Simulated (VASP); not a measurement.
# Nb2SnC (P6_3/mmc) in VASP: relaxation of shape and atoms at fixed volume with PBEsol

Aim: the relaxation of shape and atoms at fixed volume of Nb2SnC with PBEsol.

All numbers are computed with VASP 6.6.1; they aren't measurements. Logs are shortened: lines on timing, memory, paths and dates and some standing lists are left out, and cuts for length are marked.

## (1) The cell of the first run

It takes space group P6_3/mmc (No. 194, hexagonal). The conventional cell has a = 3.084 Å, b = 3.084 Å, c = 13.288 Å, α = 90.00°, β = 90.00°, γ = 120.00°. Within 2.9 Å of Nb (site symmetry 3m) lie 3 C at 2.12 Å and 3 Sn at 2.82 Å and 3 Nb at 2.90 Å. Within 3.8 Å of Sn (site symmetry -6m2) lie 6 Nb at 2.82 Å and 6 Sn at 3.08 Å and 6 C at 3.77 Å. C (site symmetry -3m) has 6 Nb at 2.12 Å within 2.8 Å.

## (2) Relaxation of shape and atoms at fixed volume, PBEsol (13.68 Å³/atom)

File INCAR:

```
  PREC = Accurate
  ENCUT = 600
  EDIFF = 1E-7
  ISMEAR = 0
  SIGMA = 0.1
  LREAL = F
  LASPH = T
  NELM = 80
  ALGO = Normal
  ISIF = 4
  LWAVE = F
  LCHARG = F
  GGA = PS
  IBRION = 2
  NSW = 50
  EDIFFG = -0.01
```

File KPOINTS:

```
Automatic mesh
0
Gamma
  12 12 4
```

File POSCAR:

```
Nb2SnC
1.0
    3.0840919185      0.0000000000      0.0000000000
   -1.5420459592      2.6709019490      0.0000000000
    0.0000000000      0.0000000000     13.2884457128
Nb Sn C
4 2 2
Direct
    0.3333333333      0.6666666667      0.0859004261
    0.3333333333      0.6666666667      0.4140995739
    0.6666666667      0.3333333333      0.5859004261
    0.6666666667      0.3333333333      0.9140995739
    0.3333333333      0.6666666667      0.7500000000
    0.6666666667      0.3333333333      0.2500000000
    0.0000000000      0.0000000000      0.0000000000
    0.0000000000      0.0000000000      0.5000000000
```

Potentials or basis: VASP PAW PBE potentials, release 64 (Nb_sv, Sn_d, C).

On the command line:

```
$ cat potpaw_PBE.64/Nb_sv/POTCAR potpaw_PBE.64/Sn_d/POTCAR potpaw_PBE.64/C/POTCAR > POTCAR
$ mpirun -np 1 vasp_std > vasp.out
```

OUTCAR:

```text
PREC = Accurate
   ENCUT = 600
   EDIFF = 1E-7
   ISMEAR = 0
   LREAL = F
   LASPH = T
   NELM = 80
   ISIF = 4
   GGA = PS
   IBRION = 2
   NSW = 50
   EDIFFG = -0.01

 ion  position               nearest neighbor table
   1  0.333  0.667  0.086-   7 2.12   7 2.12   7 2.12   6 2.82   6 2.82   6 2.82   4 2.90   4 2.90
                             4 2.90
   2  0.333  0.667  0.414-   8 2.12   8 2.12   8 2.12   6 2.82   6 2.82   6 2.82   3 2.90   3 2.90
                             3 2.90
   3  0.667  0.333  0.586-   8 2.12   8 2.12   8 2.12   5 2.82   5 2.82   5 2.82   2 2.90   2 2.90
                             2 2.90
   4  0.667  0.333  0.914-   7 2.12   7 2.12   7 2.12   5 2.82   5 2.82   5 2.82   1 2.90   1 2.90
                             1 2.90
   5  0.333  0.667  0.750-   3 2.82   4 2.82   3 2.82   4 2.82   3 2.82   4 2.82
   6  0.667  0.333  0.250-   1 2.82   2 2.82   1 2.82   2 2.82   1 2.82   2 2.82
   7  0.000  0.000  0.000-   1 2.12   4 2.12   1 2.12   4 2.12   4 2.12   1 2.12
   8  0.000  0.000  0.500-   2 2.12   3 2.12   2 2.12   3 2.12   3 2.12   2 2.12

  LATTYP: Found a hexagonal cell.
 ALAT       =     3.0840919185
 C/A-ratio  =     4.3087061164

  Lattice vectors:

 A1 = (   3.0840919185,   0.0000000000,   0.0000000000)
 A2 = (  -1.5420459592,   2.6709019490,   0.0000000000)
 A3 = (   0.0000000000,   0.0000000000,  13.2884457128)

Analysis of symmetry for initial positions (statically):
=====================================================================
 Subroutine PRICEL returns:
 Original cell was already a primitive cell.

 Routine SETGRP: Setting up the symmetry group for a
 hexagonal supercell.

 Subroutine GETGRP returns: Found 24 space group operations
 (whereof 12 operations were pure point group operations)
 out of a pool of 24 trial point group operations.

The static configuration has the point symmetry D_3d.
 The point group associated with its full space group is D_6h.

Analysis of symmetry for dynamics (positions and initial velocities):
=====================================================================
 Subroutine PRICEL returns:
 Original cell was already a primitive cell.

 Routine SETGRP: Setting up the symmetry group for a
 hexagonal supercell.

 Subroutine GETGRP returns: Found 24 space group operations
 (whereof 12 operations were pure point group operations)
 out of a pool of 24 trial point group operations.

The dynamic configuration has the point symmetry D_3d.
 The point group associated with its full space group is D_6h.

 Subroutine INISYM returns: Found 24 space group operations
 (whereof 12 operations are pure point group operations),
 and found     1 'primitive' translations

----------------------------------------------------------------------------------------

                                     Primitive cell

  volume of cell :     109.4610

  direct lattice vectors                    reciprocal lattice vectors
     3.084091918  0.000000000  0.000000000     0.324244551  0.187202679  0.000000000
    -1.542045959  2.670901949  0.000000000     0.000000000  0.374405358  0.000000000
     0.000000000  0.000000000 13.288445713     0.000000000  0.000000000  0.075253346

  length of vectors
     3.084091918  3.084091918 13.288445713     0.374405358  0.374405358  0.075253346

  position of ions in fractional coordinates (direct lattice)
     0.333333333  0.666666667  0.085900426
     0.333333333  0.666666667  0.414099574
     0.666666667  0.333333333  0.585900426
     0.666666667  0.333333333  0.914099574
     0.333333333  0.666666667  0.750000000
     0.666666667  0.333333333  0.250000000
     0.000000000  0.000000000  0.000000000
     0.000000000  0.000000000  0.500000000

  ion indices of the primitive-cell ions
   primitive index   ion index
                 1           1
                 2           2
                 3           3
                 4           4
                 5           5
                 6           6
                 7           7
                 8           8

----------------------------------------------------------------------------------------

 KPOINTS: Automatic mesh

Automatic generation of k-mesh.
 Grid dimensions read from file:
 generate k-points for:   12   12    4

 Generating k-lattice:

  Cartesian coordinates                     Fractional coordinates (reciprocal lattice)
     0.027020379  0.015600223  0.000000000     0.083333333  0.000000000  0.000000000
     0.000000000  0.031200446  0.000000000     0.000000000  0.083333333  0.000000000
     0.000000000  0.000000000  0.018813336     0.000000000  0.000000000  0.250000000

  Length of vectors
     0.031200446  0.031200446  0.018813336

  Shift w.r.t. Gamma in fractional coordinates (k-lattice)
     0.000000000  0.000000000  0.000000000

 Subroutine IBZKPT returns following result:
 ===========================================

 Found     57 irreducible k-points:

 Following reciprocal coordinates:
            Coordinates               Weight
  0.000000  0.000000  0.000000      1.000000
  0.083333  0.000000  0.000000      6.000000
  0.166667  0.000000  0.000000      6.000000
  0.250000  0.000000  0.000000      6.000000
  0.333333  0.000000  0.000000      6.000000
  0.416667  0.000000  0.000000      6.000000
[... 16 lines left out ...]
  0.250000  0.000000  0.250000     12.000000
  0.333333  0.000000  0.250000     12.000000
 [... further k-points ...]
   k-points           NKPTS =     57   k-points in BZ     NKDIM =     57   number of bands    NBANDS=     52
   number of dos      NEDOS =    301   number of ions     NIONS =      8
   total plane-waves  NPLWV =  84672
   dimension x,y,z NGX =    28 NGY =   28 NGZ =  108
   dimension x,y,z NGXF=    56 NGYF=   56 NGZF=  216
   ions per type =               4   2   2
   NGX,Y,Z   is equivalent  to a cutoff of  15.09, 15.09, 13.51 a.u.
   NGXF,Y,Z  is equivalent  to a cutoff of  30.19, 30.19, 27.02 a.u.
 SYSTEM =  unknown system
   PREC   = accura    normal or accurate (medium, high low for compatibility)
   ISTART =      0    job   : 0-new  1-cont  2-samecut
   ICHARG =      2    charge: 1-file 2-atom 10-const
   ISPIN  =      1    spin polarized calculation?
   LNONCOLLINEAR =      F non collinear calculations
   LSORBIT =      F    spin-orbit coupling
   LASPH  =      T    aspherical Exc in radial PAW
   ENCUT  =  600.0 eV  44.10 Ry    6.64 a.u.   6.16  6.16 26.54*2*pi/ulx,y,z
   NELM   =     80;   NELMIN=  2; NELMDL= -5     # of ELM steps
   EDIFF  = 0.1E-06   stopping-criterion for ELM
   LREAL  =      F    real-space projection
   EDIFFG = -.1E-01   stopping-criterion for IOM
   NSW    =     50    number of steps for IOM
   IBRION =      2    ionic relax: 0-MD 1-quasi-New 2-CG
   NFREE  =      1    steps in history (QN), initial steepest desc. (CG)
   ISIF   =      4    stress and relaxation
   ISYM   =      2    0-nonsym 1-usesym 2-fastsym
   POTIM  = 0.5000    time-step for ionic-motion
   TEBEG  =    0.0;   TEEND  =   0.0 temperature during run
   PSTRESS=    0.0 pullay stress
   NELECT =      88.0000    total number of electrons
   NUPDOWN=      -1.0000    fix difference up-down
   EMIN   =  10.00;   EMAX   =-10.00  energy-range for DOS
   EFERMI =   0.00;   METHOD = LEGACY
   ISMEAR =     0;   SIGMA  =   0.10  broadening in eV -4-tet -1-fermi 0-gaus
   EFERMI_NEDOS =   21; number of points for ismear=-14 and -15
   IALGO  =     38    algorithm
   IMIX   =      4    mixing-type and parameters
     AMIX     =   0.40;   BMIX     =  1.00
     AMIX_MAG =   1.60;   BMIX_MAG =  1.00
  volume/ion in A,a.u.               =      13.68        92.33
  Fermi-wavevector in a.u.,A,eV,Ry     =   1.522238  2.876613 31.527538  2.317209
  Thomas-Fermi vector in A             =   2.630845
   LORBIT       =      0    0 simple, 1 ext, 2 COOP (PROOUT), +10 PAW based schemes
   GGA     = PS    functional components
   LHFCALC =     F    Hartree Fock is set to
   AEXX    =    0.0000 exact exchange contribution
   IVDW    =     0    specifies the selected vdW correction
   LEPSILON=     F    determine dielectric tensor
   LRPA    =     F    only Hartree local field effects (RPA)
 conjugate gradient relaxation of ions
 non-spin polarized calculation
 Gauss-broadening in eV      SIGMA  =   0.10
  energy-cutoff  :      600.00
  volume of cell :      109.46
 maximum number of plane-waves:      3689
 NGX is ok and might be reduce to    28
   NGX = 13   NGY = 13   NGZ = 53

--------------------------------------- Ionic step        1  -------------------------------------------

 number of electron      87.9999997 magnetization

 Free energy of the ion-electron system (eV)
  ---------------------------------------------------
  ext. energy  EPLUGINS =         0.00000000
  ---------------------------------------------------
  free energy    TOTEN  =       -74.59346332 eV

  energy without entropy =      -74.57495317  energy(sigma->0) =      -74.58420824

------------------------ aborting loop because EDIFF is reached ----------------------------------------

  FORCE on cell =-STRESS in cart. coord.  units (eV):
  Direction    XX          YY          ZZ          XY          YZ          ZX
  --------------------------------------------------------------------------------------
  -------------------------------------------------------------------------------------
  Total       20.9002119     20.9002119     21.3880994      0.0000000      0.0000000      0.0000000
  in kB      305.9157423    305.9157423    313.0569369      0.0000000      0.0000000      0.0000000
  external PRESSURE =     308.2961405 kB  Pullay stress =       0.0000000 kB
[... 153 lines left out ...]
  energy  without entropy=      -74.5840707843  energy(sigma->0) =      -74.59352692

--------------------------------------- Ionic step        5  -------------------------------------------

 number of electron      87.9999999 magnetization

 Free energy of the ion-electron system (eV)
  ---------------------------------------------------
  ext. energy  EPLUGINS =         0.00000000
  ---------------------------------------------------
  free energy    TOTEN  =       -74.60303407 eV

  energy without entropy =      -74.58409518  energy(sigma->0) =      -74.59356463

 E-fermi :  13.6932     XC(G=0): -13.1486

 val. band max:       13.6751280310   @ k =   0.3333   0.1667   0.0000
 cond. band min:      13.6993430820   @ k =   0.3333   0.2500   0.5000
 fundamental gap:      0.0242150511
 Fermi energy:        13.6932077979

 k-point     1 :       0.0000    0.0000    0.0000
  band No.  band energies     occupation
      1     -41.3905      2.00000
      2     -41.3899      2.00000
      3     -41.2471      2.00000
      4     -41.2465      2.00000
      5     -18.1145      2.00000
      6     -18.0946      2.00000
[... 1309 lines left out ...]
     51      15.9640      0.00000
     52      16.2277      0.00000

 [... further k-points ...]

------------------------ aborting loop because EDIFF is reached ----------------------------------------

  FORCE on cell =-STRESS in cart. coord.  units (eV):
  Direction    XX          YY          ZZ          XY          YZ          ZX
  --------------------------------------------------------------------------------------
  -------------------------------------------------------------------------------------
  Total       20.4449318     20.4449318     20.4394793      0.0000000     -0.0000000      0.0000000
  in kB      299.2518227    299.2518227    299.1720141      0.0000000     -0.0000000      0.0000000
  external PRESSURE =     299.2252198 kB  Pullay stress =       0.0000000 kB
[... 23 lines left out ...]
  FREE ENERGIE OF THE ION-ELECTRON SYSTEM (eV)
  ---------------------------------------------------
  free  energy   TOTEN  =       -74.6030340745 eV

  energy  without entropy=      -74.5840951766  energy(sigma->0) =      -74.59356463

 reached required accuracy - stopping structural energy minimisation
```

Wall time 17 min (1 thread of Intel Xeon 6975P-C (Granite Rapids), shared host); peak memory 0.52 GiB.

What came out:

* Free energy: -74.6030 eV
* Energy gained by relaxing: 1.2 meV/atom
* Ionic steps: 5
* Pressure after relaxing: 29.9 GPa
* Band gap on the k mesh: zero (bands 44 and 45 overlap by 1.79 eV)

Step by step:
| step | energy change (eV) | largest force (eV/Å) | pressure (GPa) | volume (Å³) |
| --- | --- | --- | --- | --- |
| 1 | 0.0000 | 0.3616 | 30.83 | 109.46 |
| 2 | -0.0074 | 0.1663 | 29.65 | 109.46 |
| 3 | -0.0090 | 0.0124 | 30.00 | 109.46 |
| 4 | -0.0095 | 0.0028 | 29.94 | 109.46 |
| 5 | -0.0096 | 0.0017 | 29.92 | 109.46 |

Final structure:
```
CELL_PARAMETERS angstrom
3.07804 0.00000 0.00000
-1.53902 2.66566 0.00000
0.00000 0.00000 13.34074
ATOMIC_POSITIONS crystal
Nb 0.33333 0.66667 0.08681
Nb 0.33333 0.66667 0.41319
Nb 0.66667 0.33333 0.58681
Nb 0.66667 0.33333 0.91319
Sn 0.33333 0.66667 0.75000
Sn 0.66667 0.33333 0.25000
C 0.00000 0.00000 0.00000
C 0.00000 0.00000 0.50000
```

Levels at points of the mesh, in eV from the Fermi level:
| k point | band 41 | band 42 | band 43 | band 44 | band 45 | band 46 | band 47 | band 48 |
| --- | --- | --- | --- | --- | --- | --- | --- | --- |
| (0.00, 0.00, 0.00) | -0.90 | -0.90 | -0.86 | -0.86 | 0.54 | 0.54 | 0.84 | 0.84 |
| (0.50, 0.00, 0.00) | -2.73 | -2.59 | 0.47 | 0.93 | 1.72 | 1.85 | 1.92 | 1.96 |
| (0.00, 0.00, 0.50) | -0.88 | -0.88 | -0.88 | -0.88 | 0.68 | 0.68 | 0.68 | 0.68 |
| (0.50, 0.00, 0.50) | -2.66 | -2.66 | 0.89 | 0.89 | 1.37 | 1.37 | 2.08 | 2.08 |

Caveat: the PAW data sets were made with another functional, which shifts forces and pressure a little; spin-orbit coupling is left out, which moves the levels of the heavy elements.

The gap in the log of VASP goes by the Fermi energy; the results here count the filled bands.